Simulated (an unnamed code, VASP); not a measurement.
# Sc: VASP beside the unnamed code, part 2 of 2

Wanted: the spread between two codes on one cell, functional and k mesh. The cell is taken from a series of runs on this material, whose earlier steps may have relaxed, scaled, displaced or heated it; both programs get it as it stands.

VASP 6.6.1 and the unnamed code.

So far: The starting structure; the unnamed code: zone-centre phonons, LDA.

### Step 3. VASP: zone-centre phonons, LDA

Level of this step: LDA; plane waves and PAW (Sc_sv) (VASP).

The same cell, functional (in two slightly different forms), mesh and smearing now go to VASP, with its own data sets.

Lines of VASP's logs that name or quote its potential files are left out.

Contents of INCAR:

```
SYSTEM = Sc
PREC = Accurate
ENCUT = 500
EDIFF = 1E-08
NELM = 120
ISMEAR = 1
SIGMA = 0.2
LREAL = .FALSE.
ALGO = Normal
GGA = PW92
NBANDS = 17
LASPH = .TRUE.
LORBIT = 11
LWAVE = .FALSE.
LCHARG = .FALSE.
ISIF = 2
IBRION = 8
GGA_COMPAT = .FALSE.
KPAR = 2
```

Contents of POSCAR:

```
Sc
1.0
    3.2517214797      0.0000000000      0.0000000000
   -1.6258607399      2.8160734075      0.0000000000
    0.0000000000      0.0000000000      4.8327780437
Sc
2
Direct
    0.3333332740      0.6666666074      0.2500000000
    0.6666666074      0.3333332740      0.7500000000
```

Contents of KPOINTS:

```
Automatic mesh
0
Gamma
15 15 8
0 0 0
```

The projector-augmented-wave data sets are Sc_sv (LDA family, release 64).

Started as:

```console
$ mpirun -np 2 vasp_std
```

Numbers of over 12 decimals in the logs are rounded to 6 here.

The log of the run:

```text
[banner, memory and clock lines left out]
running    2 mpi-ranks, on    1 nodes
 distrk:  each k-point on    1 cores,    2 groups
 distr:  one band on    1 cores,    1 groups

 POSCAR found type information on POSCAR Sc
 POSCAR found :  1 types and       2 ions
|                                                                             |
|               ----> ADVICE to this user running VASP <----                  |
|                                                                             |
|     You enforced a specific xc type in the INCAR file but a different       |
|     [... a line on the potential file left out ...]
|     I HOPE YOU KNOW WHAT YOU ARE DOING!                                     |
|                                                                             |

 LDA part: xc-table for (Slater(with rela. corr.)+PW92), standard interpolation
 POSCAR, INCAR and KPOINTS ok, starting setup
 FFT: planning ... GRIDC
 FFT: planning ... GRID_SOFT
 FFT: planning ... GRID
 WAVECAR not read
 entering main loop
       N       E                     dE             d eps       ncg     rms          rms(c)
DAV:   1     0.355114443185E+03    0.35511E+03   -0.10781E+04  4630   0.140E+03
DAV:   2     0.536918939692E+01   -0.34975E+03   -0.34329E+03  6022   0.587E+02
DAV:   3    -0.143462735345E+02   -0.19715E+02   -0.18763E+02  7735   0.176E+02
DAV:   4    -0.146547064856E+02   -0.30843E+00   -0.30711E+00  6578   0.195E+01
DAV:   5    -0.146591797882E+02   -0.44733E-02   -0.44699E-02  7881   0.255E+00    0.849E+00
DAV:   6    -0.135802188388E+02    0.10790E+01   -0.24052E+00  6009   0.193E+01    0.259E+00
DAV:   7    -0.134256994984E+02    0.15452E+00   -0.58156E-01  6244   0.860E+00    0.722E-01
DAV:   8    -0.134123489193E+02    0.13351E-01   -0.23635E-02  7080   0.220E+00    0.201E-01
DAV:   9    -0.134116875345E+02    0.66138E-03   -0.41191E-03  6496   0.742E-01    0.193E-02
DAV:  10    -0.134117086253E+02   -0.21091E-04   -0.71698E-05  7292   0.124E-01    0.335E-03
DAV:  11    -0.134117090818E+02   -0.45655E-06   -0.99748E-07  7206   0.113E-02    0.843E-04
DAV:  12    -0.134117090884E+02   -0.65943E-08   -0.54118E-08  6185   0.362E-03
   1 F= -.13411709E+02 E0= -.13411536E+02  d E =-.519320E-03
 Linear response reoptimize wavefunctions to high precision
DAV:   1    -0.134117090823E+02    0.60841E-08   -0.81382E-09  5948   0.115E-03
DAV:   2    -0.134117090824E+02   -0.43656E-10   -0.36528E-10  4004   0.293E-04
 Linear response DOF=           2
 Linear response progress:
  Degree of freedom:   1/  2
       N       E                     dE             d eps       ncg     rms          rms(c)
RMM:   1    -0.723500232990E+00   -0.72350E+00   -0.10058E+02 19351   0.294E+02
RMM:   2    -0.723667638461E+00   -0.16741E-03   -0.19917E-01 31204   0.541E+00    0.107E-01
RMM:   3    -0.724812301749E+00   -0.11447E-02   -0.85262E-03 33048   0.103E+00    0.402E-02
RMM:   4    -0.723952605179E+00    0.85970E-03   -0.12160E-03 40164   0.288E-01    0.192E-02
RMM:   5    -0.723743166854E+00    0.20944E-03   -0.11502E-04 41084   0.958E-02    0.769E-03
RMM:   6    -0.723763997658E+00   -0.20831E-04   -0.16093E-05 38552   0.368E-02    0.518E-03
RMM:   7    -0.723794092731E+00   -0.30095E-04   -0.68269E-06 39219   0.208E-02    0.313E-03
RMM:   8    -0.723893476458E+00   -0.99384E-04   -0.79226E-06 39342   0.137E-02    0.714E-04
RMM:   9    -0.723875344671E+00    0.18132E-04   -0.97999E-06 39710   0.117E-02    0.115E-04
RMM:  10    -0.723874398572E+00    0.94610E-06   -0.90327E-06 38627   0.115E-02    0.564E-05
RMM:  11    -0.723874611848E+00   -0.21328E-06   -0.75560E-06 39683   0.112E-02    0.292E-05
RMM:  12    -0.723875029816E+00   -0.41797E-06   -0.56401E-06 40236   0.112E-02    0.282E-05
RMM:  13    -0.723875121121E+00   -0.91305E-07   -0.43075E-06 41207   0.110E-02    0.105E-05
RMM:  14    -0.723875266909E+00   -0.14579E-06   -0.33634E-06 41844   0.111E-02    0.116E-05
[...]
RMM:  24    -0.723875330690E+00   -0.23405E-08   -0.11768E-06 48141   0.111E-02    0.769E-07
RMM:  25    -0.723875328676E+00    0.20142E-08   -0.10936E-06 48446   0.111E-02    0.432E-07
RMM:  26    -0.723875330836E+00   -0.21602E-08   -0.10124E-06 48950   0.111E-02    0.687E-07
RMM:  27    -0.723875328934E+00    0.19023E-08   -0.10384E-06 49119   0.111E-02    0.872E-07
RMM:  28    -0.723875328974E+00   -0.39386E-10   -0.98009E-07 49645   0.111E-02    0.100E-06
RMM:  29    -0.723875327717E+00    0.12570E-08   -0.96843E-07 49758   0.111E-02    0.104E-06
RMM:  30    -0.723875328743E+00   -0.10260E-08   -0.96802E-07 50320   0.111E-02    0.111E-06
RMM:  31    -0.723875327237E+00    0.15060E-08   -0.94254E-07 50359   0.111E-02    0.112E-06
 first order change of Fermi-energy   0.13973E-04
 force on displaced ion       1 direction 1 :  -1.796  -0.002   0.000
 Linear response progress:
  Degree of freedom:   2/  2
       N       E                     dE             d eps       ncg     rms          rms(c)
RMM:   1    -0.784417752579E+00   -0.78442E+00   -0.10149E+02  6615   0.297E+02
RMM:   2    -0.785998756356E+00   -0.15810E-02   -0.21192E-01 10630   0.545E+00    0.129E-01
RMM:   3    -0.788140493267E+00   -0.21417E-02   -0.82795E-03 11015   0.100E+00    0.463E-02
RMM:   4    -0.787150235699E+00    0.99026E-03   -0.13024E-03 13284   0.293E-01    0.163E-02
RMM:   5    -0.786931293271E+00    0.21894E-03   -0.12573E-04 13929   0.803E-02    0.915E-03
RMM:   6    -0.786895198896E+00    0.36094E-04   -0.24919E-05 12400   0.357E-02    0.532E-03
RMM:   7    -0.786888880508E+00    0.63184E-05   -0.14980E-05 13821   0.214E-02    0.254E-03
RMM:   8    -0.786916799240E+00   -0.27919E-04   -0.96791E-06 12657   0.162E-02    0.597E-04
RMM:   9    -0.786925230089E+00   -0.84308E-05   -0.71658E-06 13647   0.119E-02    0.252E-04
RMM:  10    -0.786931237207E+00   -0.60071E-05   -0.53544E-06 12717   0.117E-02    0.911E-05
RMM:  11    -0.786933539942E+00   -0.23027E-05   -0.35055E-06 13542   0.114E-02    0.427E-05
RMM:  12    -0.786933635170E+00   -0.95228E-07   -0.25276E-06 13385   0.116E-02    0.109E-05
RMM:  13    -0.786933590497E+00    0.44673E-07   -0.21805E-06 14169   0.115E-02    0.713E-06
RMM:  14    -0.786933621174E+00   -0.30677E-07   -0.15449E-06 14011   0.116E-02    0.340E-06
RMM:  15    -0.786933553775E+00    0.67398E-07   -0.13242E-06 14698   0.116E-02    0.343E-06
RMM:  16    -0.786933548791E+00    0.49847E-08   -0.11091E-06 14620   0.116E-02    0.127E-06
RMM:  17    -0.786933562927E+00   -0.14136E-07   -0.12939E-06 15156   0.116E-02    0.201E-06
RMM:  18    -0.786933564994E+00   -0.20669E-08   -0.12527E-06 15113   0.117E-02    0.109E-06
RMM:  19    -0.786933579801E+00   -0.14807E-07   -0.12948E-06 15595   0.117E-02    0.148E-06
RMM:  20    -0.786933567273E+00    0.12528E-07   -0.11774E-06 15513   0.117E-02    0.797E-07
RMM:  21    -0.786933576543E+00   -0.92697E-08   -0.13101E-06 15924   0.117E-02    0.125E-06
RMM:  22    -0.786933575907E+00    0.63573E-09   -0.13383E-06 15789   0.117E-02    0.986E-07
RMM:  23    -0.786933572757E+00    0.31504E-08   -0.11649E-06 16111   0.117E-02    0.120E-06
RMM:  24    -0.786933554377E+00    0.18380E-07   -0.97498E-07 16126   0.117E-02    0.107E-06
 first order change of Fermi-energy   0.10652E-03
 force on displaced ion       1 direction 3 :   0.000   0.000  -5.888
 Linear response finished
```

Parts of OUTCAR (step 3):

```text
ion  position               nearest neighbor table
   1  0.333  0.667  0.250-   2 3.06   2 3.06   2 3.06   2 3.06   2 3.06   2 3.06
   2  0.667  0.333  0.750-   1 3.06   1 3.06   1 3.06   1 3.06   1 3.06   1 3.06

  LATTYP: Found a hexagonal cell.
 ALAT       =     3.2517214797
 C/A-ratio  =     1.4862213981

 Subroutine GETGRP returns: Found 24 space group operations
 (whereof 12 operations were pure point group operations)

The static configuration has the point symmetry D_3d.
 The point group associated with its full space group is D_6h.

 Found    135 irreducible k-points:

   k-points           NKPTS =    135   k-points in BZ     NKDIM =    135   number of bands    NBANDS=     17

   dimension x,y,z NGX =    24 NGY =   24 NGZ =   36
   dimension x,y,z NGXF=    48 NGYF=   48 NGZF=   72

   ENCUT  =  500.0 eV  36.75 Ry    6.06 a.u.   5.93  5.93  8.81*2*pi/ulx,y,z

   NELECT =      22.0000    total number of electrons

 k-points in reciprocal lattice and weights: Automatic mesh
   0.00000000  0.00000000  0.00000000       0.001
   0.06666667  0.00000000  0.00000000       0.003
   0.13333333  0.00000000  0.00000000       0.003
   0.20000000 -0.00000000  0.00000000       0.003
   0.26666667  0.00000000  0.00000000       0.003
   0.33333333 -0.00000000  0.00000000       0.003
   0.40000000 -0.00000000  0.00000000       0.003
   0.46666667 -0.00000000  0.00000000       0.003
   0.06666667  0.06666667  0.00000000       0.003
[...]
0.33333333  0.26666667  0.50000000       0.007
   0.33333333  0.33333333  0.50000000       0.001

 average (electrostatic) potential at core
       1 -46.2683       2 -46.2683

  Total        0.0179415      0.0179415      0.8587841     -0.0000000      0.0000000      0.0000000
  in kB        0.6495523      0.6495523     31.0914112     -0.0000000      0.0000000      0.0000000
  external PRESSURE =      10.7968386 kB  Pullay stress =       0.0000000 kB

  energy-cutoff  :      500.00
  volume of cell :       44.25
      direct lattice vectors                 reciprocal lattice vectors
     3.251721480  0.000000000  0.000000000     0.307529414  0.177552190  0.000000000
    -1.625860740  2.816073407  0.000000000     0.000000000  0.355104380  0.000000000
     0.000000000  0.000000000  4.832778044     0.000000000  0.000000000  0.206920324

 POSITION                                       TOTAL-FORCE (eV/Angst)
 -----------------------------------------------------------------------------------
     -0.00000      1.87738      1.20819        -0.000000     -0.000000      0.000000
      1.62586      0.93869      3.62458         0.000000      0.000000     -0.000000
 -----------------------------------------------------------------------------------
    total drift:                                0.000211      0.000365     -0.000000

 Eigenvectors and eigenvalues of the dynamical matrix
 ----------------------------------------------------

   1 f  =    8.001070 THz    50.272208 2PiTHz  266.886983 cm-1    33.089754 meV
             X         Y         Z           dx          dy          dz
     -0.000000  1.877382  1.208195     0.000000    0.000000   -0.707107
      1.625861  0.938691  3.624584     0.000000    0.000000    0.707107

   2 f  =    4.419517 THz    27.768645 2PiTHz  147.419224 cm-1    18.277646 meV
             X         Y         Z           dx          dy          dz
     -0.000000  1.877382  1.208195     0.276321   -0.650882    0.000000
      1.625861  0.938691  3.624584    -0.276321    0.650882    0.000000

   3 f  =    4.419517 THz    27.768645 2PiTHz  147.419224 cm-1    18.277646 meV
             X         Y         Z           dx          dy          dz
     -0.000000  1.877382  1.208195    -0.650882   -0.276321    0.000000
      1.625861  0.938691  3.624584     0.650882    0.276321    0.000000

   4 f  =    0.000000 THz     0.000000 2PiTHz    0.000002 cm-1     0.000000 meV
             X         Y         Z           dx          dy          dz
     -0.000000  1.877382  1.208195    -0.440706   -0.552973    0.000000
      1.625861  0.938691  3.624584    -0.440706   -0.552973    0.000000

   5 f  =    0.000000 THz     0.000000 2PiTHz    0.000000 cm-1     0.000000 meV
             X         Y         Z           dx          dy          dz
     -0.000000  1.877382  1.208195     0.000000   -0.000000    0.707107
      1.625861  0.938691  3.624584     0.000000    0.000000    0.707107

   6 f/i=    0.000000 THz     0.000000 2PiTHz    0.000001 cm-1     0.000000 meV
             X         Y         Z           dx          dy          dz
     -0.000000  1.877382  1.208195    -0.552973    0.440706    0.000000
      1.625861  0.938691  3.624584    -0.552973    0.440706    0.000000

 ELASTIC MODULI CONTR FROM IONIC RELAXATION (kBar)
 Direction    XX          YY          ZZ          XY          YZ          ZX
 --------------------------------------------------------------------------------
 XX         -97.4004     97.4004     -0.0000      0.0000     -0.0000      0.0000
 YY          97.4004    -97.4004      0.0000      0.0000      0.0000     -0.0000
 ZZ          -0.0000      0.0000     -0.0000     -0.0000      0.0000     -0.0000
 XY           0.0000      0.0000     -0.0000    -97.4004      0.0000     -0.0000
 YZ          -0.0000      0.0000      0.0000      0.0000     -0.0000      0.0000
 ZX           0.0000     -0.0000     -0.0000     -0.0000      0.0000     -0.0000
 --------------------------------------------------------------------------------
```

### Step 4. Comparison

Known differences besides the potentials themselves: the cutoff is 420 eV in the unnamed code and 500 eV in VASP; VASP's log shows a relativistic correction to its local exchange, the unnamed code's none. Total energies have different zeros and are not compared.

Both answers:

| quantity | unnamed code | VASP | difference |
| --- | --- | --- | --- |
| optical mode 1 to 2 (cm⁻¹) | 146.9 | 147.4 | -0.35 % |
| optical mode 3 (cm⁻¹) | 265.7 | 266.9 | -0.46 % |

Modes are paired by rising frequency, not by their patterns, so a pair may set unlike modes beside each other; they are those without the splitting of longitudinal modes.

### Step 5. Outcome

```
r.m.s. difference of the optical zone-centre modes, each program's sorted by frequency (zone-centre phonons, LDA) : 0.82 cm⁻¹
```

**Reading.** The r.m.s. difference of the optical zone-centre modes, each program's sorted by frequency is 0.82 cm⁻¹ (zone-centre phonons, LDA). How closely two codes agree says nothing of how well the functional describes the real material.

[Lines on the potential files, build, host, timing and source positions are cut from VASP's logs without a mark.]

[Logs are printed without paths, hosts, clocks, repeated set-up lines and the standing remarks that a program may print on its own settings, such as how far it seeks lower states.]

[Hosts, paths, dates, database ids (printed as entryN), source tags and the programs' standing remarks are cut or masked in the printed files.]

[VASP runs that did not converge can be left out without a line of their own.]
